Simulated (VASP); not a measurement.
# ZrNbP (Pnma) in VASP: single point with r2SCAN

Aim: the single point of ZrNbP with r2SCAN.

Program: VASP 6.6.1. These are calculated values, not measurements. Logs are shortened: lines on timing, memory, paths and dates and some standing lists are left out, and cuts for length are marked.

### 1 The cell of the first run

It takes space group Pnma (No. 62, orthorhombic). Conventional cell: a = 7.038 Å, b = 3.642 Å, c = 8.488 Å, α = 90.00°, β = 90.00°, γ = 90.00°. Within 3.8 Å of Zr (site symmetry m) lie 5 P at 2.78 to 3.10 Å and 6 Nb at 3.08 to 3.39 Å and 6 Zr at 3.43 to 3.78 Å. Nb (site symmetry m) has 4 P at 2.59 to 2.74 Å and 2 Nb at 2.84 Å and 6 Zr at 3.08 to 3.39 Å within 3.4 Å. Within 3.4 Å of P (site symmetry m) lie 4 Nb at 2.59 to 2.74 Å and 5 Zr at 2.78 to 3.10 Å.

### 2 Single point, r2SCAN

Input file POSCAR:

```
ZrNbP
1.0
    7.0382181600      0.0000000000      0.0000000000
    0.0000000000      3.6419213900      0.0000000000
    0.0000000000      0.0000000000      8.4877594400
Zr Nb P
4 4 4
Direct
    0.0344668961      0.2500000000      0.3309362935
    0.4655331039      0.7500000000      0.8309362935
    0.5344668961      0.2500000000      0.1690637065
    0.9655331039      0.7500000000      0.6690637065
    0.1381860632      0.2500000000      0.9415806443
    0.3618139368      0.7500000000      0.4415806443
    0.6381860632      0.2500000000      0.5584193557
    0.8618139368      0.7500000000      0.0584193557
    0.2625682781      0.2500000000      0.6431147517
    0.2374317219      0.7500000000      0.1431147517
    0.7625682781      0.2500000000      0.8568852483
    0.7374317219      0.7500000000      0.3568852483
```

Input file INCAR.step1:

```
PREC = Accurate
ENCUT = 520
ISMEAR = -1
SIGMA = 0.1
LREAL = False
LASPH = True
NELM = 100
NBANDS = 72
GGA = PE
ALGO = Normal
EDIFF = 1E-4
LWAVE = True
LCHARG = False
KPAR = 4
```

Input file INCAR.step2:

```
PREC = Accurate
ENCUT = 520
EDIFF = 1E-6
ISMEAR = -1
SIGMA = 0.1
LREAL = False
LASPH = True
NELM = 100
ALGO = Normal
ISIF = 2
LWAVE = False
LCHARG = True
METAGGA = R2SCAN
LMIXTAU = True
LVHAR = True
NBANDS = 72
ISTART = 1
KPAR = 4
```

Input file KPOINTS:

```
regular mesh
0
Gamma
  5 9 4
```

Potentials or basis: VASP PAW PBE potentials, release 64 (Zr_sv, Nb_sv, P).

Started as:

```
> cat potpaw_PBE.64/Zr_sv/POTCAR potpaw_PBE.64/Nb_sv/POTCAR potpaw_PBE.64/P/POTCAR > POTCAR
> cp INCAR.step1 INCAR
> mpirun -np 4 vasp_std > vasp.out
> cp INCAR.step2 INCAR
> mpirun -np 4 vasp_std > vasp.out
```

OUTCAR:

```text
PREC = Accurate
   ENCUT = 520
   EDIFF = 1E-6
   ISMEAR = -1
   LREAL = False
   LASPH = True
   NELM = 100
   ISIF = 2
   METAGGA = R2SCAN
   ISTART = 1

 ion  position               nearest neighbor table
   1  0.034  0.250  0.331-  12 2.78  12 2.78  10 2.81  10 2.81   6 3.08   6 3.08   9 3.10   8 3.18
                             8 3.18   5 3.38   7 3.39   4 3.43   4 3.43   3 3.78   3 3.78
   2  0.466  0.750  0.831-  11 2.78  11 2.78   9 2.81   9 2.81   5 3.08   5 3.08  10 3.10   7 3.18
                             7 3.18   6 3.38   8 3.39   3 3.43   3 3.43   4 3.78   4 3.78
   3  0.534  0.250  0.169-  10 2.78  10 2.78  12 2.81  12 2.81   8 3.08   8 3.08  11 3.10   6 3.18
                             6 3.18   7 3.38   5 3.39   2 3.43   2 3.43   1 3.78   1 3.78
   4  0.966  0.750  0.669-   9 2.78   9 2.78  11 2.81  11 2.81   7 3.08   7 3.08  12 3.10   5 3.18
                             5 3.18   8 3.38   6 3.39   1 3.43   1 3.43   2 3.78   2 3.78
   5  0.138  0.250  0.942-  10 2.59  10 2.59   9 2.68  11 2.74   8 2.84   8 2.84   2 3.08   2 3.08
                             4 3.18   4 3.18   1 3.38   3 3.39
   6  0.362  0.750  0.442-   9 2.59   9 2.59  10 2.68  12 2.74   7 2.84   7 2.84   1 3.08   1 3.08
                             3 3.18   3 3.18   2 3.38   4 3.39
   7  0.638  0.250  0.558-  12 2.59  12 2.59  11 2.68   9 2.74   6 2.84   6 2.84   4 3.08   4 3.08
                             2 3.18   2 3.18   3 3.38   1 3.39
   8  0.862  0.750  0.058-  11 2.59  11 2.59  12 2.68  10 2.74   5 2.84   5 2.84   3 3.08   3 3.08
                             1 3.18   1 3.18   4 3.38   2 3.39
   9  0.263  0.250  0.643-   6 2.59   6 2.59   5 2.68   7 2.74   4 2.78   4 2.78   2 2.81   2 2.81
                             1 3.10
  10  0.237  0.750  0.143-   5 2.59   5 2.59   6 2.68   8 2.74   3 2.78   3 2.78   1 2.81   1 2.81
                             2 3.10
  11  0.763  0.250  0.857-   8 2.59   8 2.59   7 2.68   5 2.74   2 2.78   2 2.78   4 2.81   4 2.81
                             3 3.10
  12  0.737  0.750  0.357-   7 2.59   7 2.59   8 2.68   6 2.74   1 2.78   1 2.78   3 2.81   3 2.81
                             4 3.10

  LATTYP: Found a simple orthorhombic cell.
 ALAT       =     3.6419213900
 B/A-ratio  =     1.9325563092
 C/A-ratio  =     2.3305718414

  Lattice vectors:

 A1 = (   0.0000000000,  -3.6419213900,   0.0000000000)
 A2 = (   7.0382181600,   0.0000000000,   0.0000000000)
 A3 = (   0.0000000000,   0.0000000000,   8.4877594400)

Analysis of symmetry for initial positions (statically):
=====================================================================
 Subroutine PRICEL returns:
 Original cell was already a primitive cell.

 Routine SETGRP: Setting up the symmetry group for a
 simple orthorhombic supercell.

 Subroutine GETGRP returns: Found  8 space group operations
 (whereof  2 operations were pure point group operations)
 out of a pool of  8 trial point group operations.

The static configuration has the point symmetry S_2 .
 The point group associated with its full space group is D_2h.

Analysis of symmetry for dynamics (positions and initial velocities):
=====================================================================
 Subroutine PRICEL returns:
 Original cell was already a primitive cell.

 Routine SETGRP: Setting up the symmetry group for a
 simple orthorhombic supercell.

 Subroutine GETGRP returns: Found  8 space group operations
 (whereof  2 operations were pure point group operations)
 out of a pool of  8 trial point group operations.

The dynamic configuration has the point symmetry S_2 .
 The point group associated with its full space group is D_2h.

 Subroutine INISYM returns: Found  8 space group operations
 (whereof  2 operations are pure point group operations),
 and found     1 'primitive' translations

----------------------------------------------------------------------------------------

                                     Primitive cell

  volume of cell :     217.5637

  direct lattice vectors                    reciprocal lattice vectors
     7.038218160  0.000000000  0.000000000     0.142081416  0.000000000  0.000000000
     0.000000000  3.641921390  0.000000000     0.000000000  0.274580336  0.000000000
     0.000000000  0.000000000  8.487759440     0.000000000  0.000000000  0.117816723

  length of vectors
     7.038218160  3.641921390  8.487759440     0.142081416  0.274580336  0.117816723

  position of ions in fractional coordinates (direct lattice)
     0.034466896  0.250000000  0.330936294
     0.465533104  0.750000000  0.830936294
[... 39 lines left out ...]
     0.000000000  0.000000000  0.029454181     0.000000000  0.000000000  0.250000000

  Length of vectors
     0.028416283  0.030508926  0.029454181

  Shift w.r.t. Gamma in fractional coordinates (k-lattice)
     0.000000000  0.000000000  0.000000000

 Subroutine IBZKPT returns following result:
 ===========================================

 Found     45 irreducible k-points:

 Following reciprocal coordinates:
            Coordinates               Weight
  0.000000  0.000000  0.000000      1.000000
  0.200000  0.000000  0.000000      2.000000
  0.400000  0.000000  0.000000      2.000000
  0.000000  0.111111  0.000000      2.000000
  0.200000  0.111111  0.000000      4.000000
  0.400000  0.111111  0.000000      4.000000
[... 16 lines left out ...]
  0.200000  0.222222  0.250000      8.000000
  0.400000  0.222222  0.250000      8.000000
 [... further k-points ...]
   k-points           NKPTS =     45   k-points in BZ     NKDIM =     45   number of bands    NBANDS=     72
   number of dos      NEDOS =    301   number of ions     NIONS =     12
   total plane-waves  NPLWV =  96768
   dimension x,y,z NGX =    54 NGY =   28 NGZ =   64
   dimension x,y,z NGXF=   108 NGYF=   56 NGZF=  128
   ions per type =               4   4   4
   NGX,Y,Z   is equivalent  to a cutoff of  12.76, 12.78, 12.54 a.u.
   NGXF,Y,Z  is equivalent  to a cutoff of  25.51, 25.56, 25.07 a.u.
 SYSTEM =  unknown system
   PREC   = accura    normal or accurate (medium, high low for compatibility)
   ISTART =      1    job   : 0-new  1-cont  2-samecut
   ICHARG =      0    charge: 1-file 2-atom 10-const
   ISPIN  =      1    spin polarized calculation?
   LNONCOLLINEAR =      F non collinear calculations
   LSORBIT =      F    spin-orbit coupling
   LASPH  =      T    aspherical Exc in radial PAW
   ENCUT  =  520.0 eV  38.22 Ry    6.18 a.u.  13.09  6.77 15.78*2*pi/ulx,y,z
   NELM   =    100;   NELMIN=  2; NELMDL=  0     # of ELM steps
   EDIFF  = 0.1E-05   stopping-criterion for ELM
   LREAL  =      F    real-space projection
   EDIFFG = 0.1E-04   stopping-criterion for IOM
   NSW    =      0    number of steps for IOM
   IBRION =     -1    ionic relax: 0-MD 1-quasi-New 2-CG
   NFREE  =      0    steps in history (QN), initial steepest desc. (CG)
   ISIF   =      2    stress and relaxation
   ISYM   =      2    0-nonsym 1-usesym 2-fastsym
   POTIM  = 0.5000    time-step for ionic-motion
   TEBEG  =    0.0;   TEEND  =   0.0 temperature during run
   PSTRESS=    0.0 pullay stress
   NELECT =     120.0000    total number of electrons
   NUPDOWN=      -1.0000    fix difference up-down
   EMIN   =  10.00;   EMAX   =-10.00  energy-range for DOS
   EFERMI =   0.00;   METHOD = LEGACY
   ISMEAR =    -1;   SIGMA  =   0.10  broadening in eV -4-tet -1-fermi 0-gaus
   EFERMI_NEDOS =   21; number of points for ismear=-14 and -15
   IALGO  =     38    algorithm
   IMIX   =      4    mixing-type and parameters
     AMIX     =   0.40;   BMIX     =  1.00
     AMIX_MAG =   1.60;   BMIX_MAG =  1.00
  volume/ion in A,a.u.               =      18.13       122.35
  Fermi-wavevector in a.u.,A,eV,Ry     =   1.342579  2.537106 24.524745  1.802518
  Thomas-Fermi vector in A             =   2.470721
   LORBIT       =      0    0 simple, 1 ext, 2 COOP (PROOUT), +10 PAW based schemes
   METAGGA = R2SCAN    functional components
   LHFCALC =     F    Hartree Fock is set to
   AEXX    =    0.0000 exact exchange contribution
   IVDW    =     0    specifies the selected vdW correction
   LEPSILON=     F    determine dielectric tensor
   LRPA    =     F    only Hartree local field effects (RPA)
 non-spin polarized calculation
  energy-cutoff  :      520.00
  volume of cell :      217.56
 maximum number of plane-waves:      5882
 NGX is ok and might be reduce to    54
   NGX = 27   NGY = 13   NGZ = 31

 number of electron     120.0000001 magnetization

 Free energy of the ion-electron system (eV)
  ---------------------------------------------------
  ext. energy  EPLUGINS =         0.00000000
  ---------------------------------------------------
  free energy    TOTEN  =      -240.38159602 eV

  energy without entropy =     -240.19739778  energy(sigma->0) =     -240.28949690

 E-fermi :  10.5977     XC(G=0): -12.6274

 val. band max:       10.5928978761   @ k =   0.4000   0.1111   0.5000
 cond. band min:      10.6001566428   @ k =   0.0000   0.3333   0.2500
 fundamental gap:      0.0072587667
 Fermi energy:        10.5976637907

 k-point     1 :       0.0000    0.0000    0.0000
  band No.  band energies     occupation
      1     -46.2230      2.00000
      2     -46.2223      2.00000
      3     -46.0990      2.00000
      4     -46.0990      2.00000
      5     -40.2628      2.00000
      6     -40.2568      2.00000
[... 1789 lines left out ...]
     71      13.0423      0.00000
     72      13.1179      0.00000

 [... further k-points ...]

------------------------ aborting loop because EDIFF is reached ----------------------------------------

  FORCE on cell =-STRESS in cart. coord.  units (eV):
  Direction    XX          YY          ZZ          XY          YZ          ZX
  --------------------------------------------------------------------------------------
  -------------------------------------------------------------------------------------
  Total      -12.9410963    -12.8639948    -12.6141605      0.0000000      0.0000000      0.0000000
  in kB      -95.3005257    -94.7327371    -92.8929124      0.0000000      0.0000000      0.0000000
  external PRESSURE =     -94.3087251 kB  Pullay stress =       0.0000000 kB

 VOLUME and BASIS-vectors are now :
 -----------------------------------------------------------------------------
  energy-cutoff  :      520.00
  volume of cell :      217.56
      direct lattice vectors                 reciprocal lattice vectors
     7.038218160  0.000000000  0.000000000     0.142081416  0.000000000  0.000000000
     0.000000000  3.641921390  0.000000000     0.000000000  0.274580336  0.000000000
     0.000000000  0.000000000  8.487759440     0.000000000  0.000000000  0.117816723

 POSITION                                       TOTAL-FORCE (eV/Angst)
 -----------------------------------------------------------------------------------
      0.24259      0.91048      2.80891        -0.001612     -0.000000     -0.003129
      3.27652      2.73144      7.05279         0.001612      0.000000     -0.003129
      3.76169      0.91048      1.43497        -0.001612     -0.000000      0.003129
      6.79563      2.73144      5.67885         0.001612     -0.000000      0.003129
      0.97258      0.91048      7.99191         0.001093     -0.000000      0.005513
      2.54653      2.73144      3.74803        -0.001093      0.000000      0.005513
      4.49169      0.91048      4.73973         0.001093      0.000000     -0.005513
      6.06563      2.73144      0.49585        -0.001093      0.000000     -0.005513
      1.84801      0.91048      5.45860         0.007735      0.000000     -0.001116
      1.67110      2.73144      1.21472        -0.007735      0.000000     -0.001116
      5.36712      0.91048      7.27304         0.007735      0.000000      0.001116
      5.19021      2.73144      3.02916        -0.007735      0.000000      0.001116
 -----------------------------------------------------------------------------------
    total drift:                                0.000000     -0.000000     -0.000000

  FREE ENERGIE OF THE ION-ELECTRON SYSTEM (eV)
  ---------------------------------------------------
  free  energy   TOTEN  =      -240.3815960189 eV

  energy  without entropy=     -240.1973977772  energy(sigma->0) =     -240.28949690
```

Wall time 14 min (4 MPI ranks of Oxide Virtual Turin-like, shared host); peak memory 0.69 GiB.

What came out:

| Item | Value |
| --- | --- |
| Free energy | -240.3816 eV |
| Pressure | -9.4 GPa |
| Largest force | 0.008 eV/Å |
| Band gap on the k mesh | zero (bands 60 and 61 overlap by 0.36 eV) |

Forces in eV/Å, atoms in the order of the input:
```
Zr  -0.002  0.000 -0.003
Zr   0.002  0.000 -0.003
Zr  -0.002  0.000  0.003
Zr   0.002  0.000  0.003
Nb   0.001  0.000  0.006
Nb  -0.001  0.000  0.006
Nb   0.001  0.000 -0.006
Nb  -0.001  0.000 -0.006
P    0.008  0.000 -0.001
P   -0.008  0.000 -0.001
P    0.008  0.000  0.001
P   -0.008  0.000  0.001
```

Caveat: the cell stands under tension; the PAW data sets were made with another functional, which shifts forces and pressure a little.
